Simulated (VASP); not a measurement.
# InP: GW quasiparticle gap, part 2 of 3

Aim: the quasiparticle gap of InP, and what it costs to get it. The cell is of the zinc-blende type, one of the forms listed for this formula. The start is a cell from a database of measured crystal structures.

VASP 6.6.1, plane waves and PAW; the level of theory is named at each step.

So far, gap on the k-mesh (eV): step 3 (empty bands, k-mesh 4×4×4) 0.689.

The database entry behind the starting cell differs from later determinations by our own check (0.1 to 0.3 % short, probably kX units), so it need not match the best structure at ambient conditions.

### Step 4. G0W0, k-mesh 4×4×4

This step: G0W0 on PBE; plane waves and PAW (In_d_GW, P_GW) (VASP 6.6.1).

G0W0 keeps orbitals and screening fixed and shifts each of the lowest NBANDSGW levels once.

The input, INCAR:

```
SYSTEM = InP
PREC = Accurate
ENCUT = 300
ISMEAR = 0
SIGMA = 0.01
LREAL = .FALSE.
GGA = PE
NBANDS = 120
ALGO = EVGW0
NELMGW = 1
ENCUTGW = 100
NOMEGA = 48
PRECFOCK = Fast
NBANDSGW = 24
LWAVE = .FALSE.
LCHARG = .FALSE.
```

The input, POSCAR:

```
InP
1.0
    0.0000000000      2.9305000000      2.9305000000
    2.9305000000      0.0000000000      2.9305000000
    2.9305000000      2.9305000000      0.0000000000
In P
1 1
Direct
    0.0000000000      0.0000000000      0.0000000000
    0.2500000000      0.2500000000      0.2500000000
```

The input, KPOINTS:

```
Automatic mesh
0
Gamma
4 4 4
0 0 0
```

The projector-augmented-wave data sets are In_d_GW and P_GW (PBE family, release 64).

On the command line:

```sh
$ mpirun -np 8 vasp_std
```

Output:

```text
[banner, memory and clock lines left out]
running    8 mpi-ranks, on    1 nodes
 distrk:  each k-point on    8 cores,    1 groups
 distr:  one band on    1 cores,    8 groups

 POSCAR found type information on POSCAR InP
 POSCAR found :  2 types and       2 ions
 [... a notice as in an earlier step ...]

|                                                                             |
|           W    W    AA    RRRRR   N    N  II  N    N   GGGG   !!!           |
|           W    W   A  A   R    R  NN   N  II  NN   N  G    G  !!!           |
|           W    W  A    A  R    R  N N  N  II  N N  N  G       !!!           |
|           W WW W  AAAAAA  RRRRR   N  N N  II  N  N N  G  GGG   !            |
|           WW  WW  A    A  R   R   N   NN  II  N   NN  G    G                |
|           W    W  A    A  R    R  N    N  II  N    N   GGGG   !!!           |
|                                                                             |
|     The default for ENCUTGWSOFT is different in this version of VASP.       |
|     please manually set ENCUTGWSOFT =100 in the INCAR file.                 |
|                                                                             |

 LDA part: xc-table for (Slater+PW92), standard interpolation
 found WAVECAR, reading the header
 POSCAR, INCAR and KPOINTS ok, starting setup
 FFT: planning ... GRIDC
 FFT: planning ... GRID_SOFT
 FFT: planning ... GRID
 reading WAVECAR
 the WAVECAR file was read successfully
 initial charge from wavefunction
 available memory per node:     34.04 GB, setting MAXMEM to     34853

 The Fermi energy was updated, please check that it is located mid-gap
 values below the HOMO (VB) or above the LUMO (CB) will cause erroneous energies
 E-fermi :   4.3056

 calculate exact exchange contribution
 the WAVEDER file was read successfully
energies w=
    0.000    0.000    0.310    0.000    0.618    0.000    0.924    0.000
    1.227    0.000    1.525    0.000    1.818    0.000    2.105    0.000
    2.387    0.000    2.664    0.000    2.936    0.000    3.204    0.000
    3.468    0.000    3.728    0.000    3.987    0.000    4.244    0.000
    4.501    0.000    4.759    0.000    5.019    0.000    5.282    0.000
    5.550    0.000    5.824    0.000    6.106    0.000    6.398    0.000
    6.702    0.000    7.020    0.000    7.356    0.000    7.712    0.000
    8.094    0.000    8.504    0.000    8.951    0.000    9.441    0.000
    9.984    0.000   10.591    0.000   11.276    0.000   12.062    0.000
   12.973    0.000   14.047    0.000   15.336    0.000   16.913    0.000
   18.891    0.000   21.447    0.000   24.879    0.000   29.723    0.000
   37.062    0.000   49.452    0.000   74.722    0.000  154.105    0.000
 responsefunction array rank=     128
 LDA part: xc-table for (Slater+PW92), standard interpolation

 min. memory requirement per mpi rank     92.4 MB, per node    739.2 MB

 allocating   6 responsefunctions rank=   128
 shmem allocating  48 responsefunctions rank=   128
 response function shared by NCSHMEM nodes    1
 Doing            6  frequencies on each core in blocks of           48
NQ=   1    0.0000    0.0000    0.0000,
|.........|.........|.........|.........|.........|.........|.........|.........
 performed        173000 updates of chi_q(r,r)
 total number of BLAS operations         17.77 Gflops
NQ=   2    0.2500    0.0000    0.0000,
|.........|.........|.........|.........|.........|.........|.........|.........
 performed        508000 updates of chi_q(r,r)
 total number of BLAS operations         54.48 Gflops
NQ=   3    0.5000    0.0000    0.0000,
|.........|.........|.........|.........|.........|.........|.........|.........
 performed        797000 updates of chi_q(r,r)
 total number of BLAS operations         87.79 Gflops
NQ=   4    0.2500    0.2500    0.0000,
|.........|.........|.........|.........|.........|.........|.........|.........
 performed       1132000 updates of chi_q(r,r)
 total number of BLAS operations        129.70 Gflops
NQ=   5    0.5000    0.2500    0.0000,
|.........|.........|.........|.........|.........|.........|.........|.........
 performed       1593000 updates of chi_q(r,r)
 total number of BLAS operations        176.89 Gflops
NQ=   6   -0.2500    0.2500    0.0000,
|.........|.........|.........|.........|.........|.........|.........|.........
 performed       2008000 updates of chi_q(r,r)
 total number of BLAS operations        222.43 Gflops
NQ=   7    0.5000    0.5000    0.0000,
|.........|.........|.........|.........|.........|.........|.........|.........
 performed       2262000 updates of chi_q(r,r)
 total number of BLAS operations        249.83 Gflops
NQ=   8   -0.2500    0.5000    0.2500,
|.........|.........|.........|.........|.........|.........|.........|.........
 performed       2585000 updates of chi_q(r,r)
 total number of BLAS operations        280.04 Gflops
 resolving degeneracies of screened two electron integrals

 calculate QP shifts <psi_nk| G(iteration)W_0 |psi_nk>: iteration 1
 entering main loop
```

Elapsed: 25 s, on 8 MPI ranks of Intel Xeon 6975P-C (Granite Rapids), shared host; peak memory 1.2 GiB.

Parts of OUTCAR (step 4):

```text
The static configuration has the point symmetry T_d .

 Found      8 irreducible k-points:

   k-points           NKPTS =      8   k-points in BZ     NKDIM =     64   number of bands    NBANDS=    120

   NELECT =      18.0000    total number of electrons

 E-fermi :   4.3056

 QP shifts <psi_nk| G(iteration)W_0 |psi_nk>: iteration 1
 for sc-GW calculations column KS-energies equals QP-energies in previous step
 and V_xc(KS)=  KS-energies - (<T + V_ion + V_H > + <T+V_H+V_ion>^1  + <V_x>^1)
 k-point   1 :       0.0000    0.0000    0.0000
  band No.  KS-energies  QP-energies   sigma(KS)   V_xc(KS)     V^pw_x(r,r')   Z            occupation Imag(sigma)
    ...
      6      -7.5674      -7.9145     -11.8725     -11.3022     -18.2679       0.6086       2.0000       0.9226
      7       3.9611       3.5978     -12.7427     -12.2519     -14.0795       0.7402       2.0000       0.1113
      8       3.9611       3.5978     -12.7427     -12.2519     -14.0795       0.7402       2.0000       0.1113
      9       3.9611       3.5978     -12.7427     -12.2519     -14.0795       0.7402       2.0000       0.1113
     10       4.6502       4.8015     -10.7283     -10.9270      -6.8378       0.7616       0.0000      -0.0094
     11       8.0164       8.1619      -9.8136     -10.0058      -5.4775       0.7569       0.0000      -0.0448
     12       8.0164       8.1619      -9.8136     -10.0058      -5.4775       0.7569       0.0000      -0.0448
     13       8.0164       8.1619      -9.8136     -10.0058      -5.4775       0.7569       0.0000      -0.0448
    ...

 k-point   2 :       0.2500    0.0000    0.0000
  band No.  KS-energies  QP-energies   sigma(KS)   V_xc(KS)     V^pw_x(r,r')   Z            occupation Imag(sigma)
    ...
      6      -6.8896      -7.2933     -12.2292     -11.6040     -18.3364       0.6458       2.0000       0.8946
      7       0.5041       0.0127     -11.9198     -11.2352     -14.1269       0.7178       2.0000       0.1716
      8       3.4000       2.9932     -12.4626     -11.9121     -13.9243       0.7390       2.0000       0.1119
      9       3.4000       2.9932     -12.4626     -11.9121     -13.9243       0.7390       2.0000       0.1119
     10       5.7319       5.8646     -10.3206     -10.4951      -6.3091       0.7604       0.0000      -0.0192
     11       8.7199       8.8840      -9.8833     -10.1023      -5.3602       0.7491       0.0000      -0.0576
     12       8.7199       8.8840      -9.8833     -10.1023      -5.3602       0.7491       0.0000      -0.0576
     13       9.2692       9.3988     -10.1118     -10.2880      -5.4167       0.7361       0.0000      -0.0842
    ...

 k-point   3 :       0.5000    0.0000    0.0000
  band No.  KS-energies  QP-energies   sigma(KS)   V_xc(KS)     V^pw_x(r,r')   Z            occupation Imag(sigma)
    ...
      6      -5.8372      -6.2497     -12.8497     -12.2314     -18.6139       0.6674       2.0000       0.7941
      7      -1.7951      -2.3613     -11.2698     -10.4529     -14.5209       0.6932       2.0000       0.3141
      8       2.9832       2.5447     -12.3388     -11.7426     -13.9560       0.7354       2.0000       0.1146
      9       2.9832       2.5447     -12.3388     -11.7426     -13.9560       0.7354       2.0000       0.1146
     10       5.4366       5.5482     -10.2043     -10.3505      -6.2484       0.7633       0.0000      -0.0165
     11       8.7408       8.8625      -9.5400      -9.7021      -5.0382       0.7504       0.0000      -0.0623
     12       8.7408       8.8625      -9.5400      -9.7021      -5.0382       0.7504       0.0000      -0.0623
     13      11.0552      10.9498      -8.6865      -8.5424      -3.4600       0.7315       0.0000      -0.1831
    ...

[... 7 parts as in an earlier step ...]

[... 5 further parts left out ...]
```

Numbers from this step:

```yaml
quasiparticle_gap_on_the_mesh: 1.204 eV
smallest_direct_quasiparticle_gap_on_the_mesh: 1.204 eV
gap_of_the_starting_orbitals_on_the_mesh: 0.6891 eV
```

GW takes the gap from 0.689 to 1.204 eV. Spin-orbit coupling is left out. The value holds for 120 bands, ENCUTGW = 100 eV and this mesh, and isn't shown to be converged in them.

### Step 5. Ground state, k-mesh 6×6×6

This step: PBE; plane waves and PAW (In_d_GW, P_GW) (VASP 6.6.1).

Many-body steps start from the orbitals of a self-consistent run, here PBE. A small SIGMA keeps every occupation at zero or full.

The input, INCAR:

```
SYSTEM = InP
PREC = Accurate
ENCUT = 300
EDIFF = 1E-08
NELM = 100
ISMEAR = 0
SIGMA = 0.01
LREAL = .FALSE.
ALGO = Normal
GGA = PE
NBANDS = 15
LORBIT = 11
LWAVE = .TRUE.
LCHARG = .FALSE.
KPAR = 8
```

POSCAR is that of step 4.

The input, KPOINTS:

```
Automatic mesh
0
Gamma
6 6 6
0 0 0
```

On the command line:

```sh
$ mpirun -np 8 vasp_std
```

Output:

```text
[banner, memory and clock lines left out]
running    8 mpi-ranks, on    1 nodes
[...]
[... a notice as in an earlier step ...]

 LDA part: xc-table for (Slater+PW92), standard interpolation
 POSCAR, INCAR and KPOINTS ok, starting setup
[...]
entering main loop
       N       E                     dE             d eps       ncg     rms          rms(c)
DAV:   1     0.107032159338E+03    0.10703E+03   -0.62663E+03   587   0.177E+03
DAV:   2     0.218716325906E+01   -0.10484E+03   -0.99214E+02   772   0.430E+02
DAV:   3    -0.836193872374E+01   -0.10549E+02   -0.10503E+02   796   0.126E+02
DAV:   4    -0.874157786640E+01   -0.37964E+00   -0.37951E+00   756   0.219E+01
[...]
DAV:  14    -0.832198593496E+01   -0.36855E-07   -0.15120E-07   669   0.325E-03    0.624E-04
DAV:  15    -0.832198595100E+01   -0.16040E-07   -0.58294E-09   571   0.164E-03    0.177E-04
DAV:  16    -0.832198595720E+01   -0.62000E-08   -0.24072E-09   534   0.822E-04
   1 F= -.83219860E+01 E0= -.83219860E+01  d E =-.258323E-58
 writing wavefunctions
```

The job ended after 2.4 s (8 MPI ranks; peak memory 1.1 GiB; 15 s of CPU time).

OUTCAR, selected parts (step 5):

```text
  Total        0.9437790      0.9437790      0.9437790      0.0000000      0.0000000     -0.0000000
  in kB       30.0417839     30.0417839     30.0417839      0.0000000      0.0000000     -0.0000000
  external PRESSURE =      30.0417839 kB  Pullay stress =       0.0000000 kB

  FREE ENERGIE OF THE ION-ELECTRON SYSTEM (eV)
  ---------------------------------------------------
  free  energy   TOTEN  =        -8.3219859572 eV

  energy  without entropy=       -8.3219859572  energy(sigma->0) =       -8.32198596

[... 2 parts as in an earlier step ...]

[... 2 further parts left out ...]
[key lines of the parts left out:]
E-fermi :   4.0345
```

The cell has a gap of 0.700 eV on this mesh and a pressure of +3.0 GPa, which holds the misfit of the given cell and coordinates with this functional, and any error of cutoff, mesh and data sets. Spin-orbit coupling is left out, which can shift or reorder these edges.

### Step 6. Empty bands, k-mesh 6×6×6

The empty bands are made again, for the run that follows.

The input, INCAR:

```
SYSTEM = InP
PREC = Accurate
ENCUT = 300
ISMEAR = 0
SIGMA = 0.01
LREAL = .FALSE.
GGA = PE
NBANDS = 120
ALGO = Exact
NELM = 1
LWAVE = .TRUE.
LCHARG = .FALSE.
LOPTICS = .TRUE.
NEDOS = 1000
CSHIFT = 0.1
```

POSCAR is that of step 5.

KPOINTS is that of step 5.

On the command line:

```sh
$ mpirun -np 8 vasp_std
```

Output:

```text
[... set-up lines as in an earlier step ...]
 entering main loop
       N       E                     dE             d eps       ncg     rms          rms(c)
DIA:   1    -0.832198595579E+01   -0.83220E+01    0.00000E+00     0   0.000E+00
   1 F= -.83219860E+01 E0= -.83219860E+01  d E =-.272359E-66
 writing wavefunctions
 optical routines
 imaginary and real dielectric function
 recalculating local potential from charge density
 direction            1
 direction            2
 direction            3
```

Elapsed: 3.6 s, on 8 MPI ranks; peak memory 1 GiB.

OUTCAR, selected parts (step 6):

```text
  Total        0.9439385      0.9439385      0.9439385      0.0000000      0.0000000     -0.0000000
  in kB       30.0468604     30.0468604     30.0468604      0.0000000      0.0000000     -0.0000000
  external PRESSURE =      30.0468604 kB  Pullay stress =       0.0000000 kB

  FREE ENERGIE OF THE ION-ELECTRON SYSTEM (eV)
  ---------------------------------------------------
  free  energy   TOTEN  =        -8.3219859558 eV

  energy  without entropy=       -8.3219859558  energy(sigma->0) =       -8.32198596

[... 2 parts as in an earlier step ...]

[... 2 further parts left out ...]
[key lines of the parts left out:]
E-fermi :   4.0425
```

### Step 7. G0W0, k-mesh 6×6×6

This step: G0W0 on PBE; plane waves and PAW (In_d_GW, P_GW) (VASP 6.6.1).

The mesh goes to 6×6×6.

The input, INCAR:

```
SYSTEM = InP
PREC = Accurate
ENCUT = 300
ISMEAR = 0
SIGMA = 0.01
LREAL = .FALSE.
GGA = PE
NBANDS = 120
ALGO = EVGW0
NELMGW = 1
ENCUTGW = 100
NOMEGA = 48
PRECFOCK = Fast
NBANDSGW = 24
LWAVE = .FALSE.
LCHARG = .FALSE.
```

POSCAR is that of step 6.

KPOINTS is that of step 6.

On the command line:

```sh
$ mpirun -np 8 vasp_std
```

Output:

```text
[banner, memory and clock lines left out]
running    8 mpi-ranks, on    1 nodes
[...]
[... a notice as in an earlier step ...]

 [... a notice as in an earlier step ...]

 LDA part: xc-table for (Slater+PW92), standard interpolation
 found WAVECAR, reading the header
 POSCAR, INCAR and KPOINTS ok, starting setup
[...]
reading WAVECAR
 the WAVECAR file was read successfully
 initial charge from wavefunction
 available memory per node:     34.18 GB, setting MAXMEM to     34995

 The Fermi energy was updated, please check that it is located mid-gap
 values below the HOMO (VB) or above the LUMO (CB) will cause erroneous energies
 E-fermi :   4.2727

 calculate exact exchange contribution
 the WAVEDER file was read successfully
energies w=
    0.000    0.000    0.317    0.000    0.633    0.000    0.946    0.000
    1.255    0.000    1.560    0.000    1.860    0.000    2.154    0.000
    2.443    0.000    2.727    0.000    3.005    0.000    3.279    0.000
[...]
total number of BLAS operations       1275.56 Gflops
NQ=  12   -0.3333    0.3333    0.0000,
|.........|.........|.........|.........|.........|.........|.........|.........
 performed      13052000 updates of chi_q(r,r)
 total number of BLAS operations       1407.58 Gflops
NQ=  13    0.5000    0.5000    0.0000,
|.........|.........|.........|.........|.........|.........|.........|.........
 performed      13748000 updates of chi_q(r,r)
 total number of BLAS operations       1482.56 Gflops
NQ=  14    0.5000    0.3333    0.1667,
|.........|.........|.........|.........|.........|.........|.........|.........
 performed      15331000 updates of chi_q(r,r)
 total number of BLAS operations       1635.85 Gflops
NQ=  15   -0.3333    0.3333    0.1667,
|.........|.........|.........|.........|.........|.........|.........|.........
 performed      16822000 updates of chi_q(r,r)
 total number of BLAS operations       1785.51 Gflops
NQ=  16   -0.3333    0.5000    0.1667,
|.........|.........|.........|.........|.........|.........|.........|.........
 performed      18054000 updates of chi_q(r,r)
 total number of BLAS operations       1909.17 Gflops
 resolving degeneracies of screened two electron integrals

 calculate QP shifts <psi_nk| G(iteration)W_0 |psi_nk>: iteration 1
 entering main loop
```

Elapsed: 2.8 min, on 8 MPI ranks; peak memory 1.9 GiB; 22 min of CPU time.

Parts of OUTCAR (step 7):

```text
 QP shifts <psi_nk| G(iteration)W_0 |psi_nk>: iteration 1
 for sc-GW calculations column KS-energies equals QP-energies in previous step
 and V_xc(KS)=  KS-energies - (<T + V_ion + V_H > + <T+V_H+V_ion>^1  + <V_x>^1)
 k-point   1 :       0.0000    0.0000    0.0000
  band No.  KS-energies  QP-energies   sigma(KS)   V_xc(KS)     V^pw_x(r,r')   Z            occupation Imag(sigma)
    ...
      6      -7.6014      -7.9349     -11.8512     -11.3062     -18.2825       0.6120       2.0000       0.9194
      7       3.9225       3.5448     -12.7554     -12.2474     -13.8372       0.7435       2.0000       0.0995
      8       3.9225       3.5448     -12.7554     -12.2474     -13.8372       0.7435       2.0000       0.0995
      9       3.9225       3.5448     -12.7554     -12.2474     -13.8372       0.7435       2.0000       0.0995
     10       4.6229       4.7847     -10.7183     -10.9284      -7.1907       0.7702       0.0000       0.0160
     11       8.0047       8.1874      -9.7717     -10.0116      -5.5595       0.7612       0.0000      -0.0185
     12       8.0047       8.1874      -9.7717     -10.0116      -5.5595       0.7612       0.0000      -0.0185
     13       8.0047       8.1874      -9.7717     -10.0116      -5.5595       0.7612       0.0000      -0.0185
    ...

[... 1 part as in an earlier step ...]

[... 2 further parts left out ...]
[key lines of the parts left out:]
E-fermi :   4.2727
```

The gap is now 1.240 eV, +36 meV against the GW run before. Spin-orbit coupling is left out.

### Step 8. Ground state, k-mesh 8×8×8

This step: PBE; plane waves and PAW (In_d_GW, P_GW) (VASP 6.6.1).

The comparison at this point.

The input, INCAR:

```
SYSTEM = InP
PREC = Accurate
ENCUT = 300
EDIFF = 1E-08
NELM = 100
ISMEAR = 0
SIGMA = 0.01
LREAL = .FALSE.
ALGO = Normal
GGA = PE
NBANDS = 15
LORBIT = 11
LWAVE = .TRUE.
LCHARG = .FALSE.
KPAR = 8
```

POSCAR is that of step 7.

The input, KPOINTS:

```
Automatic mesh
0
Gamma
8 8 8
0 0 0
```

On the command line:

```sh
$ mpirun -np 8 vasp_std
```

Output:

```text
[... set-up lines as in an earlier step ...]
 entering main loop
       N       E                     dE             d eps       ncg     rms          rms(c)
DAV:   1     0.111532686749E+03    0.11153E+03   -0.63097E+03  1069   0.177E+03
DAV:   2     0.213790628771E+01   -0.10939E+03   -0.10186E+03  1376   0.436E+02
DAV:   3    -0.809552101877E+01   -0.10233E+02   -0.10168E+02  1443   0.123E+02
DAV:   4    -0.874511658239E+01   -0.64960E+00   -0.64936E+00  1335   0.272E+01
[...]
DAV:  14    -0.833271095056E+01   -0.23461E-07   -0.11197E-07  1238   0.309E-03    0.578E-04
DAV:  15    -0.833271096322E+01   -0.12661E-07   -0.50764E-09   968   0.175E-03    0.145E-04
DAV:  16    -0.833271096723E+01   -0.40141E-08   -0.21650E-09   960   0.679E-04
   1 F= -.83327110E+01 E0= -.83327110E+01  d E =-.433723E-50
 writing wavefunctions
```

It took 3 s on 8 MPI ranks; peak memory 1.2 GiB.

OUTCAR, selected parts (step 8):

```text
  Total        0.9428475      0.9428475      0.9428475      0.0000000      0.0000000      0.0000000
  in kB       30.0121330     30.0121330     30.0121330      0.0000000      0.0000000      0.0000000
  external PRESSURE =      30.0121330 kB  Pullay stress =       0.0000000 kB

  FREE ENERGIE OF THE ION-ELECTRON SYSTEM (eV)
  ---------------------------------------------------
  free  energy   TOTEN  =        -8.3327109672 eV

  energy  without entropy=       -8.3327109672  energy(sigma->0) =       -8.33271097

[... 2 parts as in an earlier step ...]

[... 2 further parts left out ...]
[key lines of the parts left out:]
E-fermi :   4.0192
```

The cell has a gap of 0.702 eV on this mesh and a pressure of +3.0 GPa, which holds the misfit of the given cell and coordinates with this functional, and any error of cutoff, mesh and data sets. Spin-orbit coupling is left out, which can shift or reorder these edges.

(Part 2 of 3 ends here.)

[Lines on the potential files, build, host, timing and source positions are cut from VASP's logs without a mark.]

[Logs are printed without paths, hosts, clocks, repeated set-up lines and the standing remarks that a program may print on its own settings, such as how far it seeks lower states.]

[Hosts, paths, dates, database ids (printed as entryN), source tags and the programs' standing remarks are cut or masked in the printed files.]

[Pressures printed for these runs are not shown converged in the cutoff: they can be off by several GPa and have the wrong sign.]

[In band tables of VASP the shares of atoms and orbitals are scaled to a sum of 1 inside the atoms' spheres.]
